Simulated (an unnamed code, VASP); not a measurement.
# Cross-check of Bi (Bismuth) between VASP and the unnamed code, part 2 of 2

Wanted: the spread between two codes on one cell, functional and k mesh. Of the first pair: The cell is taken from a series of runs on this material, whose earlier steps may have relaxed, scaled, displaced or heated it; both programs get it as it stands.

VASP 6.6.1 and the unnamed code.

So far: The structure; the unnamed code: relaxation of cell and atoms, PBEsol; VASP: relaxation of cell and atoms, PBEsol; Comparison; the unnamed code: relaxation, PBEsol.

## (6) VASP: single point, PBEsol, start cell, pair 2

Level of this step: PBEsol; plane waves and PAW (Bi_d) (VASP).

The same cell, functional, mesh and smearing now go to VASP, with its own data sets.

Input file INCAR:

```
SYSTEM = Bi
PREC = Accurate
ENCUT = 400
EDIFF = 1E-06
NELM = 120
ISMEAR = 1
SIGMA = 0.2
LREAL = .FALSE.
ALGO = Normal
GGA = PS
NBANDS = 21
LORBIT = 11
LWAVE = .FALSE.
LCHARG = .FALSE.
ISIF = 2
LASPH = .TRUE.
GGA_COMPAT = .FALSE.
KPAR = 2
```

Input file POSCAR:

```
Bi
1.0
    2.1722600000      1.2541550000      4.0400290000
   -2.1722600000      1.2541550000      4.0400290000
    0.0000000000     -2.5083100000      4.0400290000
Bi
2
Direct
    0.2366546132      0.2366546131      0.2366546132
    0.7633453868      0.7633453868      0.7633453868
```

Input file KPOINTS:

```
Automatic mesh
0
Gamma
12 12 12
0 0 0
```

Potentials, in the order of the species: Bi_d (PBE family, release 64).

Launch:

```bash
> mpirun -np 2 vasp_std
```

Numbers of over 12 decimals in the logs are rounded to 6 here.

What it wrote:

```text
[banner, memory and clock lines left out]
running    2 mpi-ranks, on    1 nodes
[...]
[... a notice as in an earlier step ...]

 LDA part: xc-table for (Slater+PW92), standard interpolation
 POSCAR, INCAR and KPOINTS ok, starting setup
[...]
entering main loop
       N       E                     dE             d eps       ncg     rms          rms(c)
DAV:   1     0.282766740109E+03    0.28277E+03   -0.14403E+04  7972   0.149E+03
DAV:   2     0.147385659675E+02   -0.26803E+03   -0.26231E+03  8078   0.409E+02
DAV:   3    -0.779531983338E+01   -0.22534E+02   -0.22253E+02  9438   0.139E+02
DAV:   4    -0.854226277781E+01   -0.74694E+00   -0.74658E+00  9708   0.281E+01
[...]
DAV:   9    -0.855281793957E+01   -0.10522E-04   -0.75943E-05 11633   0.688E-02    0.106E-02
DAV:  10    -0.855281628220E+01    0.16574E-05   -0.49901E-06  8080   0.209E-02    0.235E-03
DAV:  11    -0.855281647707E+01   -0.19487E-06   -0.41191E-07  5679   0.660E-03
   1 F= -.85528165E+01 E0= -.85529508E+01  d E =0.403107E-03
```

OUTCAR, selected parts (step 6):

```text
  Total        1.3433102      1.3433104      0.3959603     -0.0000000      0.0000000      0.0000000
  in kB       32.5902831     32.5902885      9.6064619     -0.0000000      0.0000000      0.0000000
  external PRESSURE =      24.9290112 kB  Pullay stress =       0.0000000 kB

 POSITION                                       TOTAL-FORCE (eV/Angst)
 -----------------------------------------------------------------------------------
      0.00000     -0.00000      2.86827         0.000000     -0.000000      0.109970
      0.00000      0.00000      9.25181         0.000000      0.000000     -0.109970
 -----------------------------------------------------------------------------------
    total drift:                               -0.000000      0.000000      0.000000

  FREE ENERGIE OF THE ION-ELECTRON SYSTEM (eV)
  ---------------------------------------------------
  free  energy   TOTEN  =        -8.5528164771 eV

  energy  without entropy=       -8.5532195837  energy(sigma->0) =       -8.55295085

[... 1 part as in an earlier step ...]

[... 2 further parts left out ...]
[key lines of the parts left out:]
E-fermi :   6.9822
```

The run ends at a pressure of 2.49 GPa, with forces up to 0.11 eV/Å.

## (7) Side by side

What differs besides the data sets and the points named for the pairs above, as far as they apply: the cutoff is 420 eV in the unnamed code and 400 eV in VASP. Total energies have different zeros and are not compared.

Forces (eV/Å; atoms numbered as in POSCAR):

| atom | unnamed code x, y, z | VASP x, y, z |
| --- | --- | --- |
| Bi1 | 0.000, 0.000, 0.107 | 0.000, 0.000, 0.110 |
| Bi2 | 0.000, 0.000, -0.107 | 0.000, 0.000, -0.110 |

The forces differ by 1.5 meV/Å r.m.s., which is 2.4 % of the r.m.s. force of 0.063 eV/Å (both taken over all components).

## (8) the unnamed code: relaxation, PBEsol

The two programs are compared at the cell with which this relaxation starts, whose forces are those of its first step. The cell compared in this pair holds 66.49 Å³, against 66.04 Å³ for the pair before.

The structure compared here is the start of the unnamed-code relaxation; VASP solves that cell, so the two are compared at the walk's first step.

Input file input.yaml:

```yaml
crystal:
  lattice:
    - [2.1948880635, 1.2672192143, 3.9844456566]
    - [-2.1948880635, 1.2672192143, 3.9844456566]
    - [0.0, -2.5344384286, 3.9844456566]
  atoms:
    - { symbol: Bi, position: [0.23653766, 0.23653766, 0.23653766] }
    - { symbol: Bi, position: [0.76346234, 0.76346234, 0.76346234] }
  conventional_axes: [[1, -1, 0], [0, 1, -1], [1, 1, 1]]
kpoints:
  mp_grid: { grid: [12, 12, 12] }
hamiltonian:
  xc: pbesol
  pseudopotentials: { kind: paw, paw: { folder: soft_1 }, xc_functional: pbe }
scf:
  occupations: { method: methfessel_paxton, width: 0.2 }
output:
  forces: true
  stress: true
  eigenvalues: true
relax:
  adjacent_minimum: "off"
  f_tol: 0.001
  max_steps: 60
  cell: { stress_tol: 0.01, fix: [a, b, gamma] }
```

Launch:

```bash
> dft run input.yaml --threads 4 --pin off --max-ram 10240MiB --backend cpu --events-out ev --progress --plain --runs-dir out
```

What it wrote:

```text
[...]
Crystal: 2 atoms, lattice volume = 66.494 Å³
Basis set: ecut = 420 eV, 1309 PW (Γ), exchange–correlation on 64×64×64 points (8 copies of the dense FFT grid, shifted against one another)
Bands: 19, of which v1, the nominal top of the filled ones, is band 15 counted from 1 (14 counted from 0)
Symmetry: 12 space group operations
[...]
k-points: 189 of 1728
[...]
k-point 188: bands = [... 11 lower, -0.0436, 9.7452, 9.9385, 9.9385, 11.0672, 11.0672, 11.1240, 17.1629]
--- Relaxed structure (5 steps of the walk, 5 accepted, 1 SCFs on fresh bases) ---
[...]
cell:  # Å, volume = 67.4217 Å³
    - [2.194888, 1.267219, 4.040029]
    - [-2.194888, 1.267219, 4.040029]
    - [0, -2.534438, 4.040029]
  atoms:
    - { symbol: Bi, position: [0.236655, 0.236655, 0.236655] }
    - { symbol: Bi, position: [0.763345, 0.763345, 0.763345] }
[key lines of the parts left out:]
SCF converged after 6 iterations
Free energy (F): -24488.903008 eV
Fermi energy:    10.279185 eV
P = ⅓ Tr σ = 1.3847 GPa (13.847 kbar)
```

It took 20 s on 4 threads of Arm Neoverse V1, shared host; peak memory 0.5 GiB.

## (9) VASP: single point, PBEsol, start cell, pair 3

The same cell, functional, mesh and smearing now go to VASP, with its own data sets.

INCAR is that of step 6.

Input file POSCAR:

```
Bi
1.0
    2.1948880000      1.2672190000      3.9844460000
   -2.1948880000      1.2672190000      3.9844460000
    0.0000000000     -2.5344380000      3.9844460000
Bi
2
Direct
    0.2365376516      0.2365376516      0.2365376516
    0.7634623483      0.7634623483      0.7634623484
```

KPOINTS is that of step 6.

Launch:

```bash
> mpirun -np 2 vasp_std
```

What it wrote:

```text
[... set-up lines as in an earlier step ...]
 entering main loop
       N       E                     dE             d eps       ncg     rms          rms(c)
DAV:   1     0.279857829946E+03    0.27986E+03   -0.14386E+04  7951   0.148E+03
DAV:   2     0.142510096494E+02   -0.26561E+03   -0.25989E+03  8083   0.406E+02
DAV:   3    -0.784546746053E+01   -0.22096E+02   -0.21861E+02  9487   0.138E+02
DAV:   4    -0.856353344320E+01   -0.71807E+00   -0.71767E+00  9672   0.276E+01
[...]
DAV:   9    -0.857332966120E+01   -0.11224E-04   -0.67107E-05 11712   0.629E-02    0.102E-02
DAV:  10    -0.857332824489E+01    0.14163E-05   -0.47650E-06  7851   0.225E-02    0.226E-03
DAV:  11    -0.857332840943E+01   -0.16454E-06   -0.39944E-07  5659   0.678E-03
   1 F= -.85733284E+01 E0= -.85736261E+01  d E =0.893086E-03
```

From OUTCAR (step 9):

```text
  Total        1.1191991      1.1191988      0.3523946      0.0000000      0.0000000      0.0000000
  in kB       26.9671274     26.9671199      8.4909569      0.0000000      0.0000000      0.0000000
  external PRESSURE =      20.8084014 kB  Pullay stress =       0.0000000 kB

 POSITION                                       TOTAL-FORCE (eV/Angst)
 -----------------------------------------------------------------------------------
      0.00000      0.00000      2.82741         0.000000      0.000000      0.091373
      0.00000     -0.00000      9.12592         0.000000     -0.000000     -0.091373
 -----------------------------------------------------------------------------------
    total drift:                               -0.000000      0.000000      0.000001

  FREE ENERGIE OF THE ION-ELECTRON SYSTEM (eV)
  ---------------------------------------------------
  free  energy   TOTEN  =        -8.5733284094 eV

  energy  without entropy=       -8.5742214955  energy(sigma->0) =       -8.57362610

[... 1 part as in an earlier step ...]

[... 2 further parts left out ...]
[key lines of the parts left out:]
E-fermi :   6.8917
```

The run ends at a pressure of 2.08 GPa, with forces up to 0.091 eV/Å.

## (10) Side by side

Forces (eV/Å; atoms numbered as in POSCAR):

| atom | unnamed code x, y, z | VASP x, y, z |
| --- | --- | --- |
| Bi1 | 0.000, 0.000, 0.089 | 0.000, 0.000, 0.091 |
| Bi2 | 0.000, 0.000, -0.089 | 0.000, 0.000, -0.091 |

The forces differ by 1.5 meV/Å r.m.s., which is 2.9 % of the r.m.s. force of 0.053 eV/Å (both taken over all components).

## (11) Summary of results

```json
{
 "difference in volume (relaxation of cell and atoms, PBEsol)": "0.18 %",
 "r.m.s. force difference (single point, PBEsol, start cell, pair 2)": "1.5 meV/Å",
 "r.m.s. force difference (single point, PBEsol, start cell, pair 3)": "1.5 meV/Å"
}
```

The difference in volume is 0.18 % (relaxation of cell and atoms, PBEsol), within the 1.2 % picked in this series as the mark of a large difference, as far as the stopping tolerances let one tell. 12 further pairs of this series are not shown here. Such differences can come from data sets, numerical settings and the points named under the comparisons, not from the functional's error against experiment.

[Lines on the potential files, build, host, timing and source positions are cut from VASP's logs without a mark.]

[Logs are printed without paths, hosts, clocks, repeated set-up lines and the standing remarks that a program may print on its own settings, such as how far it seeks lower states.]

[Hosts, paths, dates, database ids (printed as entryN), source tags and the programs' standing remarks are cut or masked in the printed files.]

[VASP runs that did not converge can be left out without a line of their own.]
